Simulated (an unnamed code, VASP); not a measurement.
## Cross-check of CeO2 between VASP and the unnamed code

Wanted: the spread between two codes on one cell, functional and k mesh. The cell is taken from a series of runs on this material, whose earlier steps may have relaxed, scaled, displaced or heated it; both programs get it as it stands.

Method: plane waves, with VASP 6.6.1 beside it; B3LYP, in the unnamed code.

## (1) Set-up

Symmetry: Fm-3m, No. 225, cubic system. The conventional cell has a = 5.407 Å, b = 5.407 Å, c = 5.407 Å, α = 90.00°, β = 90.00°, γ = 90.00°. Nearest to Ce lie 8 O at 2.34 Å. O has 4 Ce at 2.34 Å nearest. Farther neighbours and most contacts between anions are not listed.

## (2) the unnamed code: single point, B3LYP

The unnamed code runs on its default PAW (the set named soft_2) files.

A single point takes one fixed geometry, so differences don't come from the geometry; what else differs is listed under the comparison.

input.yaml

```yaml
crystal:
  lattice:
    - [0.0, 2.70365, 2.70365]
    - [2.70365, 0.0, 2.70365]
    - [2.70365, 2.70365, 0.0]
  atoms:
    - { symbol: Ce, position: [0.0, 0.0, 0.0] }
    - { symbol: O, position: [0.25, 0.25, 0.25] }
    - { symbol: O, position: [0.75, 0.75, 0.75] }
kpoints:
  mp_grid: { grid: [6, 6, 6] }
  band_path:
    path:
      - [0.0, 0.0, 0.0]
      - [0.5, 0.0, 0.5]
      - [0.625, 0.25, 0.625]
      - [0.375, 0.375, 0.75]
      - [0.5, 0.5, 0.5]
      - [0.5, 0.25, 0.75]
      - [0.2625, 0.2625, 0.525]
    npoints: 1
hamiltonian:
  xc: b3lyp
scf:
  occupations: { method: gaussian, width: 0.02 }
  n_extra_bands: 5
output:
  eigenvalues: true
  populations: true
```

Run with:

```
$ dft run input.yaml --threads 8 --pin off --max-ram 16384MiB --backend cpu --events-out ev --progress --plain --runs-dir out
```

Numbers of over 12 decimals in the logs are rounded to 6 here.

Output:

```text
Ce: projections on atomic orbitals take those of the free atom [Kr 4d10] 4f1 5s2 5p6 5d1 6s2, of charge +0.00 (hamiltonian.pseudopotentials.projection_atoms); the dataset's partial waves leave at most 1.4e-5 of an orbital's norm unspanned inside its sphere
scf.n_extra_bands = 5 over 12 filled bands (N_el = 24.0): the run solves 17 bands
Engine: dft, aarch64-unknown-linux-gnu
Pseudopotentials: kind: paw
Pseudopotential: Ce, paw, valence charge 12, recommended cutoff 420 eV (normal), Ce.paw
Pseudopotential: O, paw, valence charge 6, recommended cutoff 420 eV (normal), O.paw
Functional definition: B3LYP
  parameter a0 = 0.2
  parameter ax = 0.72
  parameter ac = 0.81
  exchange = (1 - a0 - ax)*slater_x + ax*b88_x + a0*exact_x
  correlation = (1 - ac)*vwn_rpa_c + ac*lyp_c
Crystal: 3 atoms, lattice volume = 39.526 Å³
Basis set: ecut = 420 eV, 749 PW (Γ), exchange–correlation on 54×54×54 points (8 copies of the dense FFT grid, shifted against one another)
Bands: 17, of which v1, the nominal top of the filled ones, is band 12 counted from 1 (11 counted from 0)
Symmetry: 48 space group operations
Space group: Fm-3m (ITA 225), of the structure as read, at distance tolerance 3.4e-5 Å
k-points: 16 of 216
Non-local potential: Ce, projectors of the file, l = 0: 3, l = 1: 2, l = 2: 2, l = 3: 3
Non-local potential: O, projectors of the file, l = 0: 2, l = 1: 2, l = 2: 1
PAW form: soft (Blöchl's): semilocal exchange-correlation on the pseudo side does not see the compensation charge
PAW frozen core: Ce, regenerated for the run's functional, and the local potential with it (the file was generated under x = pbe(κ = 0.804, μ = 0.219515), c = pbe(β = 0.066725))
PAW frozen core: O, regenerated for the run's functional, and the local potential with it (the file was generated under x = pbe(κ = 0.804, μ = 0.219515), c = pbe(β = 0.066725))
PAW one-centre angular grid: Ce, 590 points (default); XC on 64 Gauss nodes
PAW one-centre angular grid: O, 110 points (default); XC on 64 Gauss nodes
Initial density: superposition of atomic densities (neutral atoms: chi_scale 0, normalization atom), corrected by the library's trained network
Initial wavefunctions: pseudopotential atomic-orbital guess
Functional: x = 0.1 slater + 0.9 b88, c = 0.19 vwn_rpa + 0.81 lyp, warm-up for x = 0.08 slater + 0.72 b88 + 0.2 exact, c = 0.19 vwn_rpa + 0.81 lyp
SCF iter   1: F=—  HF=-7732.450275 eV  |F-HF|=—  |Δ(HF+E_count)|=         —  Δρ=2.50e-2  dr2=1.99e-1  ethr=1.77e-3  ⟨swp⟩=4.8  Hψ=1216  notcnv=0
preconditioner: auto → none  [insulator: Δε(μ)=2.262 eV  Ē_g=10.199 eV  σ=0.020 eV  W_gap=1.00  n_scr=14 (ndim 8)  ℏωp=27.7 eV  f_vac=0.032  D(μ)=0.00/eV (n_scr^D=0)]
SCF iter   2: F=—  HF=-7732.573392 eV  |F-HF|=—  |Δ(HF+E_count)|=   1.23e-1  Δρ=6.18e-2  dr2=1.70e0  ethr=8.31e-4  ⟨swp⟩=5.3  Hψ=864  notcnv=0  recentre
SCF iter   3: F=—  HF=-7732.426861 eV  |F-HF|=—  |Δ(HF+E_count)|=   1.47e-1  Δρ=1.52e-2  dr2=8.30e-2  ethr=8.31e-4  ⟨swp⟩=5.1  Hψ=869  notcnv=0
iter 4 solved again at ethr=2.12e-5 eV; its pass at ethr=3.46e-4 eV (dr2=5.10e-3 eV) is discarded
SCF iter   4: F=—  HF=-7732.416767 eV  |F-HF|=—  |Δ(HF+E_count)|=   1.01e-2  Δρ=1.86e-3  dr2=8.04e-4  ethr=2.12e-5  ⟨swp⟩=4.9  Hψ=1351  notcnv=0
eigensolver tolerance schedule: the retry pair's looser diagonalisation over-reported the residual by 5.35 of it (diagonalisation noise at 8.76 of the residual, at the tolerance the schedule requests for it); recorded, not acted on — ethr = c·dr2/N_el stays at c = 1.0e-1
SCF iter   5: F=—  HF=-7732.418336 eV  |F-HF|=—  |Δ(HF+E_count)|=   1.57e-3  Δρ=2.82e-3  dr2=3.32e-3  ethr=3.35e-6  ⟨swp⟩=5.1  Hψ=921  notcnv=0  recentre
SCF iter   6: F=-7732.417936 eV  HF=-7732.417735 eV  |F-HF|=2.00e-4  |Δ(HF+E_count)|=   6.01e-4  Δρ=6.39e-4  dr2=4.75e-5  ethr=3.35e-6  ⟨swp⟩=5.0  Hψ=732  notcnv=0
SCF 1 stopped early in 6 iterations: F = -7732.417936 eV  dr2 = 4.75e-5
  greatest PAW one-centre occupation: 0.990 electrons in one spin orbital (limit 2), on the Ce atom at site 0 (counted from 0), in its partial waves of l = 0
Initial density: handed on by an earlier stage of this run
Initial wavefunctions: those handed on with the density
Functional: x = 0.08 slater + 0.72 b88 + 0.2 exact, c = 0.19 vwn_rpa + 0.81 lyp
Frozen-core exchange: fock
SCF iter   1: F=—  HF=-7734.865570 eV  |F-HF|=—  |Δ(HF+E_count)|=         —  Δρ=5.25e-2  dr2=1.37e0  ethr=1.98e-6  ⟨swp⟩=10.1  Hψ=1583  notcnv=0
preconditioner: auto → none  [insulator: Δε(μ)=5.503 eV  Ē_g=14.207 eV  σ=0.020 eV  W_gap=1.00  n_scr=14 (ndim 8)  ℏωp=27.7 eV  f_vac=0.039  D(μ)=0.00/eV (n_scr^D=0)]
SCF iter   2: F=—  HF=-7734.653762 eV  |F-HF|=—  |Δ(HF+E_count)|=   2.12e-1  Δρ=3.37e-2  dr2=6.33e-1  ethr=1.98e-6  ⟨swp⟩=7.6  Hψ=1254  notcnv=0  defer=1
SCF iter   3: F=—  HF=-7734.541300 eV  |F-HF|=—  |Δ(HF+E_count)|=   1.12e-1  Δρ=1.02e-2  dr2=5.14e-2  ethr=1.98e-6  ⟨swp⟩=7.4  Hψ=1297  notcnv=0
[...]
SCF iter   6: F=—  HF=-7734.562689 eV  |F-HF|=—  |Δ(HF+E_count)|=   1.73e-3  Δρ=1.70e-3  dr2=1.27e-3  ethr=1.65e-6  ⟨swp⟩=5.0  Hψ=982  notcnv=0
SCF iter   7: F=—  HF=-7734.562784 eV  |F-HF|=—  |Δ(HF+E_count)|=   9.51e-5  Δρ=1.85e-3  dr2=1.55e-3  ethr=1.65e-6  ⟨swp⟩=2.6  Hψ=558  notcnv=0
SCF iter   8: F=—  HF=-7734.562494 eV  |F-HF|=—  |Δ(HF+E_count)|=   2.91e-4  Δρ=7.76e-4  dr2=2.77e-4  ethr=1.65e-6  ⟨swp⟩=4.5  Hψ=672  notcnv=0
SCF iter   9: F=—  HF=-7734.562439 eV  |F-HF|=—  |Δ(HF+E_count)|=   5.46e-5  Δρ=3.00e-4  dr2=4.82e-5  ethr=1.12e-6  ⟨swp⟩=3.8  Hψ=599  notcnv=0
SCF iter  10: F=-7734.562433 eV  HF=-7734.562439 eV  |F-HF|=5.16e-6  |Δ(HF+E_count)|=   3.62e-7  Δρ=1.57e-5  dr2=7.28e-6  ethr=1.71e-7  ⟨swp⟩=4.8  Hψ=593  notcnv=0
SCF 2 stopped early in 10 iterations: F = -7734.562433 eV  dr2 = 7.28e-6
  greatest PAW one-centre occupation: 0.988 electrons in one spin orbital (limit 2), on the Ce atom at site 0 (counted from 0), in its partial waves of l = 0
hybrid outer 1: dexx = +3.772e-2 eV, tail = 8.51e-5 eV
Frozen-core exchange: fock
SCF iter   1: F=—  HF=-7734.562289 eV  |F-HF|=—  |Δ(HF+E_count)|=         —  Δρ=4.78e-4  dr2=1.15e-4  ethr=1.77e-6  ⟨swp⟩=5.0  Hψ=738  notcnv=0
preconditioner: auto → none  [insulator: Δε(μ)=3.956 eV  Ē_g=12.771 eV  σ=0.020 eV  W_gap=1.00  n_scr=14 (ndim 8)  ℏωp=27.7 eV  f_vac=0.045  D(μ)=0.00/eV (n_scr^D=0)]
iter 2 solved again at ethr=1.09e-8 eV; its pass at ethr=4.76e-7 eV (dr2=2.63e-6 eV) is discarded
SCF iter   2: F=—  HF=-7734.562266 eV  |F-HF|=—  |Δ(HF+E_count)|=   2.33e-5  Δρ=4.07e-5  dr2=1.41e-6  ethr=1.09e-8  ⟨swp⟩=4.8  Hψ=1260  notcnv=0
eigensolver tolerance schedule: the retry pair's looser diagonalisation over-reported the residual by 2.18 of it (diagonalisation noise at 2.36 of the residual, at the tolerance the schedule requests for it); recorded, not acted on — ethr = c·dr2/N_el stays at c = 1.0e-1
SCF iter   3: F=—  HF=-7734.562271 eV  |F-HF|=—  |Δ(HF+E_count)|=   4.99e-6  Δρ=4.77e-5  dr2=1.13e-6  ethr=3.44e-9  ⟨swp⟩=4.8  Hψ=860  notcnv=0
SCF iter   4: F=-7734.562271 eV  HF=-7734.562271 eV  |F-HF|=3.72e-9  |Δ(HF+E_count)|=   2.41e-7  Δρ=3.42e-6  dr2=2.08e-8  ethr=3.44e-9  ⟨swp⟩=4.9  Hψ=595  notcnv=0
SCF 3 converged in 4 iterations: F = -7734.562271 eV  dr2 = 2.08e-8
hybrid outer 2: dexx = +5.719e-6 eV, tail = 1.33e-7 eV, Δε = 7.25e-3 eV (about 2.73e-4 eV left of the loop's levels)
NSCF: frozen V_eff on 7 k-points
hybrid SCF converged: 2 outer / 14 inner (+6 warm-up), last move |dexx| = 5.72e-6 eV, tail = 1.33e-7 eV
Stability not checked: this state was not tested for a lower state beside it, because the functional holds exact exchange (a hybrid, or Hartree-Fock), whose exchange loop this test does not read (fock_operator; see scf.lower_state_search)
Free energy (F): -7734.562271 eV
Frozen-core exchange: fock
Harris-Foulkes:  -7734.562271 eV  (|F-HF|=3.72e-9)
Internal energy: -7734.562271 eV  (E = F + TS)
E sigma→0 (E₀):  -7734.562271 eV
Fermi energy:    12.282721 eV
--- Per-component energies (eV) ---
  E_band       = -6.543427
  E_kinetic    = 749.432297
  E_local      = -918.663842  (includes V_loc(G=0)·N_el)
  E_nonlocal   = 20.280568
  E_hartree    = 329.860224
  E_xc         = -312.864289
  E_vxc        = -367.091558  (∫ρ·V_xc dr)
  E_exx        = -59.137172  (= α·E_x^exact, valence–valence)
  E_paw        = -5812.839935  (= ΣΔE_a)
  E_vpaw       = -31.951369  (= ΣTr[D̂ρ^β])
  E_aug_tail   = 0.004975  (compensation charges beyond the density's cutoff)
  E_ewald      = -1730.615845
  E_core_change = -0.019253  (= ΣΔE_core)
  E_smearing   = -0.000000  (= −TS)
  E_closure    = -0.000000  (closes the sum)
  Σ components = -7734.562271   (vs F -7734.562271, Δ=9.09e-13)
--- Band table (eV; the first three rows and the last of 16) ---
  k-point 0: bands = [... 8 lower, 6.2229, 9.7995, 9.7995, 9.7995, 14.7531, 14.7608, 14.7608, 14.7608, ... 1 higher]
  k-point 1: bands = [... 8 lower, 6.9370, 9.5541, 9.6862, 9.6862, 14.7185, 14.7185, 14.7634, 14.7848, ... 1 higher]
  k-point 2: bands = [... 8 lower, 8.3094, 9.2401, 9.5584, 9.5584, 14.5535, 14.6061, 14.6061, 14.7686, ... 1 higher]
  k-point 15: bands = [... 8 lower, 9.1624, 9.3839, 9.6086, 9.7264, 14.3927, 14.5094, 14.5537, 14.6943, ... 1 higher]
--- Löwdin populations: 3 sites ---
  site symbol       q [e]
     0     Ce     10.8895
     1      O      6.5255
     2      O      6.5255
  spilling = 0.002479 (of n_electrons = 24.000000)
```

It took 24 s on 8 threads of Arm Neoverse N1, shared host; peak memory 1.3 GiB.

## (3) VASP: single point, B3LYP

The same cell, functional (in two slightly different forms), mesh and smearing now go to VASP, with its own data sets.

Lines of VASP's logs that name or quote its potential files are left out.

The run reads the wave functions of an earlier VASP run, which isn't shown here.

INCAR

```
SYSTEM = CeO2
PREC = Accurate
ENCUT = 520
EDIFF = 1E-06
NELM = 100
ISMEAR = 0
SIGMA = 0.02
LREAL = .FALSE.
ALGO = Normal
LHFCALC = .TRUE.
AEXX = 0.2
GGA = B3
AGGAX = 0.72
AGGAC = 0.81
ALDAC = 0.19
LASPH = .TRUE.
NBANDS = 18
PRECFOCK = Fast
LORBIT = 11
LWAVE = .FALSE.
LCHARG = .FALSE.
KPAR = 8
ISIF = 2
```

POSCAR

```
CeO2
1.0
    0.0000000000      2.7036500000      2.7036500000
    2.7036500000      0.0000000000      2.7036500000
    2.7036500000      2.7036500000      0.0000000000
Ce O
1 2
Direct
    0.0000000000      0.0000000000      0.0000000000
    0.2500000000      0.2500000000      0.2500000000
    0.7500000000      0.7500000000      0.7500000000
```

KPOINTS

```
Automatic mesh
0
Gamma
6 6 6
0 0 0
```

The projector-augmented-wave data sets are Ce and O (PBE family, release 64).

Run with:

```
$ mpirun -np 8 vasp_std
```

Output:

```text
[banner, memory and clock lines left out]
running    8 mpi-ranks, on    1 nodes
 distrk:  each k-point on    1 cores,    8 groups
 distr:  one band on    1 cores,    1 groups

 POSCAR found type information on POSCAR CeO
 POSCAR found :  2 types and       3 ions
|                                                                             |
|           W    W    AA    RRRRR   N    N  II  N    N   GGGG   !!!           |
|           W    W   A  A   R    R  NN   N  II  NN   N  G    G  !!!           |
|           W    W  A    A  R    R  N N  N  II  N N  N  G       !!!           |
|           W WW W  AAAAAA  RRRRR   N  N N  II  N  N N  G  GGG   !            |
|           WW  WW  A    A  R   R   N   NN  II  N   NN  G    G                |
|           W    W  A    A  R    R  N    N  II  N    N   GGGG   !!!           |
|                                                                             |
|     For optimal performance we recommend to set                             |
|       NCORE = 2 up to number-of-cores-per-socket                            |
|     NCORE specifies how many cores store one orbital (NPAR=cpu/NCORE).      |
|     This setting can greatly improve the performance of VASP for DFT.       |
|     The default, NCORE=1 might be grossly inefficient on modern             |
|     multi-core architectures or massively parallel machines. Do your        |
|     Unfortunately you need to use the default for GW and RPA                |
|     calculations (for HF NCORE is supported but not extensively tested      |
|     yet).                                                                   |
|                                                                             |

|                                                                             |
|               ----> ADVICE to this user running VASP <----                  |
|                                                                             |
|     You enforced a specific xc type in the INCAR file but a different       |
|     [... a line on the potential file left out ...]
|     I HOPE YOU KNOW WHAT YOU ARE DOING!                                     |
|                                                                             |

 LDA part: xc-table for (Slater(with rela. corr.)+VWN3), standard interpolation
 found WAVECAR, reading the header
 POSCAR, INCAR and KPOINTS ok, starting setup
 FFT: planning ... GRIDC
 FFT: planning ... GRID_SOFT
 FFT: planning ... GRID
 reading WAVECAR
 the WAVECAR file was read successfully
 initial charge from wavefunction
 entering main loop
       N       E                     dE             d eps       ncg     rms          rms(c)
DAV:   1    -0.318610214536E+02   -0.31861E+02   -0.36175E+00   824   0.275E+01    0.655E+00
DAV:   2    -0.313670761040E+02    0.49395E+00   -0.19013E+00   744   0.154E+01    0.803E-01
DAV:   3    -0.314620371646E+02   -0.94961E-01   -0.20129E-01   860   0.432E+00    0.114E+00
DAV:   4    -0.314407887580E+02    0.21248E-01   -0.20618E-01   820   0.515E+00    0.806E-01
DAV:   5    -0.314425421269E+02   -0.17534E-02   -0.10922E-02   680   0.139E+00    0.171E-01
DAV:   6    -0.314433724441E+02   -0.83032E-03   -0.11980E-02   952   0.106E+00    0.211E-01
DAV:   7    -0.314429475463E+02    0.42490E-03   -0.27878E-03   808   0.706E-01    0.100E-01
DAV:   8    -0.314430863037E+02   -0.13876E-03   -0.19977E-04   812   0.131E-01    0.754E-02
DAV:   9    -0.314430636132E+02    0.22690E-04   -0.25269E-04   828   0.179E-01    0.244E-02
DAV:  10    -0.314430663284E+02   -0.27151E-05   -0.17154E-05   796   0.544E-02    0.195E-02
DAV:  11    -0.314430678763E+02   -0.15479E-05   -0.12613E-05   850   0.369E-02    0.171E-02
DAV:  12    -0.314430675372E+02    0.33909E-06   -0.28886E-06   556   0.224E-02
   1 F= -.31443068E+02 E0= -.31443068E+02  d E =-.590543E-35
```

Parts of OUTCAR (step 3):

```text
ion  position               nearest neighbor table
   1  0.000  0.000  0.000-   3 2.34   3 2.34   3 2.34   2 2.34   3 2.34   2 2.34   2 2.34   2 2.34

  LATTYP: Found a face centered cubic cell.
 ALAT       =     5.4073000000

 Subroutine GETGRP returns: Found 48 space group operations
 (whereof 48 operations were pure point group operations)

The static configuration has the point symmetry O_h .

 Found     16 irreducible k-points:

   k-points           NKPTS =     16   k-points in BZ     NKDIM =    216   number of bands    NBANDS=     18

   dimension x,y,z NGX =    28 NGY =   28 NGZ =   28
   dimension x,y,z NGXF=    56 NGYF=   56 NGZF=   56

   ENCUT  =  520.0 eV  38.22 Ry    6.18 a.u.   7.11  7.11  7.11*2*pi/ulx,y,z

   NELECT =      24.0000    total number of electrons

 k-points in reciprocal lattice and weights: Automatic mesh
   0.00000000  0.00000000  0.00000000       0.005
   0.16666667  0.00000000  0.00000000       0.037
   0.33333333  0.00000000  0.00000000       0.037
   0.50000000  0.00000000  0.00000000       0.019
   0.16666667  0.16666667  0.00000000       0.028
   0.33333333  0.16666667  0.00000000       0.111
   0.50000000  0.16666667  0.00000000       0.111
  -0.33333333  0.16666667  0.00000000       0.111
  -0.16666667  0.16666667  0.00000000       0.056
[...]
-0.33333333  0.33333333  0.16666667       0.111
  -0.33333333  0.50000000  0.16666667       0.056

  exchange ACFDT corr.  =         0.00000000  see jH, gK, PRB 81, 115126

 average (electrostatic) potential at core
       1 -74.4038       2 -62.2353       3 -62.2353

 E-fermi :   4.6086

 k-point     1 :       0.0000    0.0000    0.0000
  band No.  band energies     occupation
    ...
      8       0.3624      2.00000
      9       0.3624      2.00000
     10       3.9250      2.00000
     11       3.9250      2.00000
     12       3.9251      2.00000
     13       8.8245      0.00000
     14       8.8391      0.00000
     15       8.8391      0.00000
     16       8.8391      0.00000
     17       9.4104      0.00000
    ...

 k-point     2 :       0.1667    0.0000    0.0000
  band No.  band energies     occupation
    ...
      8       0.6272      2.00000
      9       1.0788      2.00000
     10       3.6857      2.00000
     11       3.8155      2.00000
     12       3.8155      2.00000
     13       8.7976      0.00000
     14       8.7976      0.00000
     15       8.8417      0.00000
     16       8.8576      0.00000
     17       9.1803      0.00000
    ...

 k-point     3 :       0.3333    0.0000    0.0000
  band No.  band energies     occupation
    ...
      8       1.1192      2.00000
      9       2.4504      2.00000
     10       3.3818      2.00000
     11       3.6926      2.00000
     12       3.6926      2.00000
     13       8.6322      0.00000
     14       8.6838      0.00000
     15       8.6838      0.00000
     16       8.8469      0.00000
     17       9.0627      0.00000
    ...

  Total        1.5610095      1.5610095      1.5610095      0.0000000     -0.0000000      0.0000000
  in kB       63.2753746     63.2753746     63.2753746      0.0000000     -0.0000000      0.0000000
  external PRESSURE =      63.2753746 kB  Pullay stress =       0.0000000 kB

  energy-cutoff  :      520.00
  volume of cell :       39.53
      direct lattice vectors                 reciprocal lattice vectors
     0.000000000  2.703650000  2.703650000    -0.184935180  0.184935180  0.184935180
     2.703650000  0.000000000  2.703650000     0.184935180 -0.184935180  0.184935180
     2.703650000  2.703650000  0.000000000     0.184935180  0.184935180 -0.184935180

 POSITION                                       TOTAL-FORCE (eV/Angst)
 -----------------------------------------------------------------------------------
      0.00000      0.00000      0.00000        -0.000000      0.000000      0.000000
      1.35183      1.35183      1.35183         0.000000      0.000000      0.000000
      4.05548      4.05548      4.05548        -0.000000     -0.000000     -0.000000
 -----------------------------------------------------------------------------------
    total drift:                                0.000001      0.000002      0.000002

  FREE ENERGIE OF THE ION-ELECTRON SYSTEM (eV)
  ---------------------------------------------------
  free  energy   TOTEN  =       -31.4430675372 eV

  energy  without entropy=      -31.4430675372  energy(sigma->0) =      -31.44306754

 total charge
# of ion       s       p       d       f       tot
--------------------------------------------------
    1        2.043   5.839   0.888   0.800   9.570
    2        1.571   3.504   0.000   0.000   5.075
    3        1.571   3.504   0.000   0.000   5.075
--------------------------------------------------
tot          5.186  12.846   0.888   0.800  19.720

[... 3 further parts left out ...]
```

This run has no spin polarisation, so a moment on Ce, if there is one, isn't seen.

## (4) Side by side

Known differences besides the potentials themselves: exact exchange at q = 0 is treated differently, which shows on coarse meshes; VASP keeps PBE cores, the unnamed code makes them for the functional; the cutoff is 420 eV in the unnamed code and 520 eV in VASP; VASP's log shows a relativistic correction to its local exchange, the unnamed code's none; VASP takes a coarser grid for exact exchange (PRECFOCK = Fast). Total energies have different zeros and are not compared.

Both answers:

```
              quantity  unnamed  VASP  difference
gap on the k mesh (eV)   3.969  3.908      +0.060
```

A gap on the mesh is an upper bound, since the band edges may lie between its points.

## (5) Results

| Item | Value |
| --- | --- |
| difference in gap on the k mesh (single point, B3LYP) | 0.060 eV |

What this shows: The difference in gap on the k mesh is 0.060 eV (single point, B3LYP), within the 0.08 eV picked in this series as the mark of a large difference. How closely two codes agree says nothing of how well the functional describes the real material.

[Lines on the potential files, build, host, timing and source positions are cut from VASP's logs without a mark.]

[Logs are printed without paths, hosts, clocks, repeated set-up lines and the standing remarks that a program may print on its own settings, such as how far it seeks lower states.]

[Hosts, paths, dates, database ids (printed as entryN), source tags and the programs' standing remarks are cut or masked in the printed files.]

[VASP runs that did not converge can be left out without a line of their own.]
